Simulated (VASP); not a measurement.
# HgPd (P1) in VASP: a series of runs

HgPd is run at these levels: PBEsol; tasks: single point.

All numbers are computed with VASP 6.6.1; they aren't measurements. Logs are shortened: lines on timing, memory, paths and dates and some standing lists are left out, and cuts for length are marked.

## Step 1: The cell of the first run

The typed cell holds 2 atoms: a = 3.015 Å, b = 2.953 Å, c = 3.677 Å, α = 90.30°, β = 88.53°, γ = 90.89°.

## Step 2: Single point, PBEsol

The input, INCAR:

```
SYSTEM = HgPd
PREC = Accurate
ENCUT = 630
EDIFF = 1E-6
ISMEAR = -1
SIGMA = 0.1
LREAL = .FALSE.
LASPH = .TRUE.
NELM = 120
ALGO = Normal
ISIF = 2
LWAVE = .FALSE.
LCHARG = .FALSE.
GGA = PS
NBANDS = 26
GGA_COMPAT = .FALSE.
```

The input, KPOINTS:

```
Automatic mesh
0
G
  7 7 5
  0 0 0
```

The input, POSCAR:

```
HgPd
1.0
    3.0146100000     -0.0230800000      0.0387000000
   -0.0230800000      2.9528000000     -0.0077400000
    0.0473400000     -0.0094700000      3.6763800000
Hg Pd
1 1
Direct
    0.0063186846     -0.0021889439      0.0019390262
    0.5017300000      0.5048700000      0.5096400000
```

Potentials or basis: VASP PAW PBE potentials, release 64 (Hg_sv_GW, Pd_sv_GW).

Run with:

```bash
> cat potpaw_PBE.64/Hg_sv_GW/POTCAR potpaw_PBE.64/Pd_sv_GW/POTCAR > POTCAR
> mpirun -np 1 vasp_std > vasp.out
```

OUTCAR:

```text
SYSTEM = HgPd
   PREC = Accurate
   ENCUT = 630
   EDIFF = 1E-6
   ISMEAR = -1
   LREAL = .FALSE.
   LASPH = .TRUE.
   NELM = 120
   ISIF = 2
   GGA = PS

 ion  position               nearest neighbor table
   1  0.006  0.998  0.002-   2 2.74   2 2.75   2 2.78   2 2.78   2 2.82   2 2.83   2 2.84   2 2.84

   2  0.502  0.505  0.510-   1 2.74   1 2.75   1 2.78   1 2.78   1 2.82   1 2.83   1 2.84   1 2.84

  LATTYP: Found a triclinic cell.
 ALAT       =     4.1872985971
 B/A-ratio  =     0.7200219109
 C/A-ratio  =     1.6574437176
 COS(alpha) =     0.0004373556
 COS(beta)  =     0.5984321834
 COS(gamma) =     0.7090886022

  Lattice vectors:

 A1 = (  -2.9915300000,  -2.9297200000,  -0.0309600000)
 A2 = (  -3.0146100000,   0.0230800000,  -0.0387000000)
 A3 = (  -0.0011800000,  -5.8961300000,  -3.6609000000)

Analysis of symmetry for initial positions (statically):
=====================================================================
 Subroutine PRICEL returns:
 Original cell was already a primitive cell.

 Routine SETGRP: Setting up the symmetry group for a
 triclinic supercell.

 Subroutine GETGRP returns: Found  1 space group operations
 (whereof  1 operations were pure point group operations)
 out of a pool of  2 trial point group operations.

The static configuration has the point symmetry C_1 .

Analysis of symmetry for dynamics (positions and initial velocities):
=====================================================================
 Subroutine PRICEL returns:
 Original cell was already a primitive cell.

 Routine SETGRP: Setting up the symmetry group for a
 triclinic supercell.

 Subroutine GETGRP returns: Found  1 space group operations
 (whereof  1 operations were pure point group operations)
 out of a pool of  2 trial point group operations.

The dynamic configuration has the point symmetry C_1 .

 Subroutine INISYM returns: Found  1 space group operations
 (whereof  1 operations are pure point group operations),
 and found     1 'primitive' translations

----------------------------------------------------------------------------------------

                                     Primitive cell

  volume of cell :      32.7179

  direct lattice vectors                    reciprocal lattice vectors
     3.014610000 -0.023080000  0.038700000     0.331792399  0.002582211 -0.004265772
    -0.023080000  2.952800000 -0.007740000     0.002582208  0.338683992  0.000839167
     0.047340000 -0.009470000  3.676380000    -0.003487229  0.000685860  0.272053373

  length of vectors
     3.014946737  2.952900343  3.676696977     0.331829867  0.338694875  0.272076587

  position of ions in fractional coordinates (direct lattice)
     0.006318685  0.997811056  0.001939026
     0.501730000  0.504870000  0.509640000

  ion indices of the primitive-cell ions
   primitive index   ion index
                 1           1
                 2           2

----------------------------------------------------------------------------------------

 KPOINTS: Automatic mesh

Automatic generation of k-mesh.
 Grid dimensions read from file:
 generate k-points for:    7    7    5

 Generating k-lattice:

  Cartesian coordinates                     Fractional coordinates (reciprocal lattice)
     0.047398914  0.000368887 -0.000609396     0.142857143 -0.000000000  0.000000000
     0.000368887  0.048383427  0.000119881     0.000000000  0.142857143 -0.000000000
    -0.000697446  0.000137172  0.054410675    -0.000000000  0.000000000  0.200000000

  Length of vectors
     0.047404267  0.048384982  0.054415317

  Shift w.r.t. Gamma in fractional coordinates (k-lattice)
     0.000000000  0.000000000  0.000000000

 Subroutine IBZKPT returns following result:
 ===========================================

 Found    123 irreducible k-points:

 Following reciprocal coordinates:
            Coordinates               Weight
  0.000000  0.000000  0.000000      1.000000
  0.142857 -0.000000  0.000000      2.000000
  0.285714 -0.000000  0.000000      2.000000
  0.428571  0.000000  0.000000      2.000000
  0.000000  0.142857 -0.000000      2.000000
  0.142857  0.142857 -0.000000      2.000000
[... 16 lines left out ...]
 -0.428571  0.428571 -0.000000      2.000000
 -0.285714  0.428571  0.000000      2.000000
 [... further k-points ...]
   k-points           NKPTS =    123   k-points in BZ     NKDIM =    123   number of bands    NBANDS=     26
   number of dos      NEDOS =    301   number of ions     NIONS =      2
   total plane-waves  NPLWV =  20160
   dimension x,y,z NGX =    28 NGY =   24 NGZ =   30
   dimension x,y,z NGXF=    56 NGYF=   48 NGZF=   60
   ions per type =               1   1
   NGX,Y,Z   is equivalent  to a cutoff of  15.44, 13.51, 13.56 a.u.
   NGXF,Y,Z  is equivalent  to a cutoff of  30.88, 27.02, 27.13 a.u.
 SYSTEM =  HgPd
   PREC   = accura    normal or accurate (medium, high low for compatibility)
   ISTART =      0    job   : 0-new  1-cont  2-samecut
   ICHARG =      2    charge: 1-file 2-atom 10-const
   ISPIN  =      1    spin polarized calculation?
   LNONCOLLINEAR =      F non collinear calculations
   LSORBIT =      F    spin-orbit coupling
   LASPH  =      T    aspherical Exc in radial PAW
   ENCUT  =  630.0 eV  46.30 Ry    6.80 a.u.   6.17  6.04  7.52*2*pi/ulx,y,z
   NELM   =    120;   NELMIN=  2; NELMDL= -5     # of ELM steps
   EDIFF  = 0.1E-05   stopping-criterion for ELM
   LREAL  =      F    real-space projection
   EDIFFG = 0.1E-04   stopping-criterion for IOM
   NSW    =      0    number of steps for IOM
   IBRION =     -1    ionic relax: 0-MD 1-quasi-New 2-CG
   NFREE  =      0    steps in history (QN), initial steepest desc. (CG)
   ISIF   =      2    stress and relaxation
   ISYM   =      2    0-nonsym 1-usesym 2-fastsym
   POTIM  = 0.5000    time-step for ionic-motion
   TEBEG  =    0.0;   TEEND  =   0.0 temperature during run
   PSTRESS=    0.0 pullay stress
   NELECT =      38.0000    total number of electrons
   NUPDOWN=      -1.0000    fix difference up-down
   EMIN   =  10.00;   EMAX   =-10.00  energy-range for DOS
   EFERMI =   0.00;   METHOD = LEGACY
   ISMEAR =    -1;   SIGMA  =   0.10  broadening in eV -4-tet -1-fermi 0-gaus
   EFERMI_NEDOS =   21; number of points for ismear=-14 and -15
   IALGO  =     38    algorithm
   IMIX   =      4    mixing-type and parameters
     AMIX     =   0.40;   BMIX     =  1.00
     AMIX_MAG =   1.60;   BMIX_MAG =  1.00
  volume/ion in A,a.u.               =      16.36       110.40
  Fermi-wavevector in a.u.,A,eV,Ry     =   1.720842  3.251920 40.290896  2.961297
  Thomas-Fermi vector in A             =   2.797206
   LORBIT       =      0    0 simple, 1 ext, 2 COOP (PROOUT), +10 PAW based schemes
   GGA     = PS    functional components
   LHFCALC =     F    Hartree Fock is set to
   AEXX    =    0.0000 exact exchange contribution
   IVDW    =     0    specifies the selected vdW correction
   LEPSILON=     F    determine dielectric tensor
   LRPA    =     F    only Hartree local field effects (RPA)
 non-spin polarized calculation
  energy-cutoff  :      630.00
  volume of cell :       32.72
 maximum number of plane-waves:      1193
 NGX is ok and might be reduce to    28
   NGX = 13   NGY = 13   NGZ = 15

 number of electron      38.0000006 magnetization

 Free energy of the ion-electron system (eV)
  ---------------------------------------------------
  ext. energy  EPLUGINS =         0.00000000
  ---------------------------------------------------
  free energy    TOTEN  =        -5.57038724 eV

  energy without entropy =       -5.56090162  energy(sigma->0) =       -5.56564443

 E-fermi :   8.9130     XC(G=0): -13.4500

 val. band max:        8.8329808447   @ k =   0.0000  -0.4286   0.4000
 cond. band min:       9.1523793648   @ k =  -0.2857   0.1429   0.4000
 fundamental gap:      0.3193985200
 Fermi energy:         8.9130311291

 k-point     1 :       0.0000    0.0000    0.0000
  band No.  band energies     occupation
      1    -106.4632      2.00000
      2     -75.2438      2.00000
      3     -54.7437      2.00000
      4     -54.7412      2.00000
      5     -54.7350      2.00000
      6     -41.0503      2.00000
[... 18 lines left out ...]
     25      24.3412      0.00000
     26      25.9461      0.00000

 k-point     2 :       0.1429   -0.0000    0.0000
  band No.  band energies     occupation
      1    -106.4629      2.00000
      2     -75.2428      2.00000
      3     -54.7505      2.00000
      4     -54.7406      2.00000
      5     -54.7360      2.00000
      6     -41.0495      2.00000
[... 18 lines left out ...]
     25      25.1877      0.00000
     26      25.4361      0.00000

 k-point     3 :       0.2857   -0.0000    0.0000
  band No.  band energies     occupation
      1    -106.4624      2.00000
      2     -75.2406      2.00000
      3     -54.7691      2.00000
      4     -54.7391      2.00000
      5     -54.7351      2.00000
      6     -41.0491      2.00000
[... 18 lines left out ...]
     25      24.0459      0.00000
     26      24.8660      0.00000

 k-point     4 :       0.4286    0.0000    0.0000
  band No.  band energies     occupation
      1    -106.4620      2.00000
      2     -75.2388      2.00000
      3     -54.7843      2.00000
      4     -54.7379      2.00000
      5     -54.7338      2.00000
      6     -41.0576      2.00000
[... 18 lines left out ...]
     25      23.4180      0.00000
     26      24.7487      0.00000

 k-point     5 :       0.0000    0.1429   -0.0000
  band No.  band energies     occupation
      1    -106.4629      2.00000
      2     -75.2425      2.00000
      3     -54.7524      2.00000
      4     -54.7426      2.00000
      5     -54.7342      2.00000
      6     -41.0489      2.00000
[... 18 lines left out ...]
     25      24.6638      0.00000
     26      25.6927      0.00000

 k-point     6 :       0.1429    0.1429   -0.0000
  band No.  band energies     occupation
      1    -106.4626      2.00000
      2     -75.2415      2.00000
      3     -54.7519      2.00000
      4     -54.7494      2.00000
      5     -54.7352      2.00000
      6     -41.0480      2.00000
[... 427 lines left out ...]
 k-point    21 :       0.2857    0.4286    0.0000
  band No.  band energies     occupation
      1    -106.4608      2.00000
      2     -75.2339      2.00000
      3     -54.7957      2.00000
      4     -54.7646      2.00000
      5     -54.7304      2.00000
      6     -41.0470      2.00000
[... 18 lines left out ...]
     25      20.6592      0.00000
     26      21.5969      0.00000

 k-point    22 :       0.4286    0.4286   -0.0000
  band No.  band energies     occupation
      1    -106.4604      2.00000
      2     -75.2322      2.00000
      3     -54.7946      2.00000
      4     -54.7800      2.00000
      5     -54.7293      2.00000
      6     -41.0467      2.00000
[... 18 lines left out ...]
     25      20.0448      0.00000
     26      21.1148      0.00000

 k-point    23 :      -0.4286    0.4286   -0.0000
  band No.  band energies     occupation
      1    -106.4604      2.00000
      2     -75.2322      2.00000
      3     -54.7946      2.00000
      4     -54.7800      2.00000
      5     -54.7293      2.00000
      6     -41.0468      2.00000
[... 18 lines left out ...]
     25      20.2357      0.00000
     26      21.1890      0.00000

 k-point    24 :      -0.2857    0.4286    0.0000
  band No.  band energies     occupation
      1    -106.4608      2.00000
      2     -75.2339      2.00000
      3     -54.7957      2.00000
      4     -54.7646      2.00000
      5     -54.7304      2.00000
      6     -41.0470      2.00000
[... 18 lines left out ...]
     25      20.8709      0.00000
     26      21.6513      0.00000

 [... further k-points ...]
[... 5 lines left out ...]
  --------------------------------------------------------------------------------------
  -------------------------------------------------------------------------------------
  Total        1.0106349      1.4710109      1.1900700      0.1753658      0.0766127     -0.5023813
  in kB       49.4902698     72.0346439     58.2771121      8.5875749      3.7516866    -24.6013542
  external PRESSURE =      59.9340086 kB  Pullay stress =       0.0000000 kB

 VOLUME and BASIS-vectors are now :
 -----------------------------------------------------------------------------
  energy-cutoff  :      630.00
  volume of cell :       32.72
      direct lattice vectors                 reciprocal lattice vectors
     3.014610000 -0.023080000  0.038700000     0.331792399  0.002582211 -0.004265772
    -0.023080000  2.952800000 -0.007740000     0.002582208  0.338683992  0.000839167
     0.047340000 -0.009470000  3.676380000    -0.003487229  0.000685860  0.272053373

 POSITION                                       TOTAL-FORCE (eV/Angst)
 -----------------------------------------------------------------------------------
     -0.00389      2.94617     -0.00035        -0.089990      0.101567      0.258325
      1.52499      1.47437      1.88914         0.089990     -0.101567     -0.258325
 -----------------------------------------------------------------------------------
    total drift:                               -0.000048      0.000708      0.000116

  FREE ENERGIE OF THE ION-ELECTRON SYSTEM (eV)
  ---------------------------------------------------
  free  energy   TOTEN  =        -5.5703872421 eV

  energy  without entropy=       -5.5609016200  energy(sigma->0) =       -5.56564443
```

Run time: 71 s. Hardware: 1 thread of Intel Xeon 6975P-C (Granite Rapids), shared host; peak memory 0.31 GiB.

What came out:

* Free energy: -5.5704 eV
* Pressure: 6.0 GPa
* Largest force: 0.292 eV/Å
* Band gap on the k mesh: zero (bands 19 and 20 overlap by 3.35 eV)

Forces on the atoms (eV/Å):
```
Hg  -0.090  0.102  0.258
Pd   0.090 -0.102 -0.258
```

Caveat: the cell stands under pressure; the PAW data sets were made with another functional, which shifts forces and pressure a little; spin-orbit coupling is left out, which moves the levels of the heavy elements.

[end of part 1 of 2]

The gap in the log of VASP goes by the Fermi energy; the results here count the filled bands.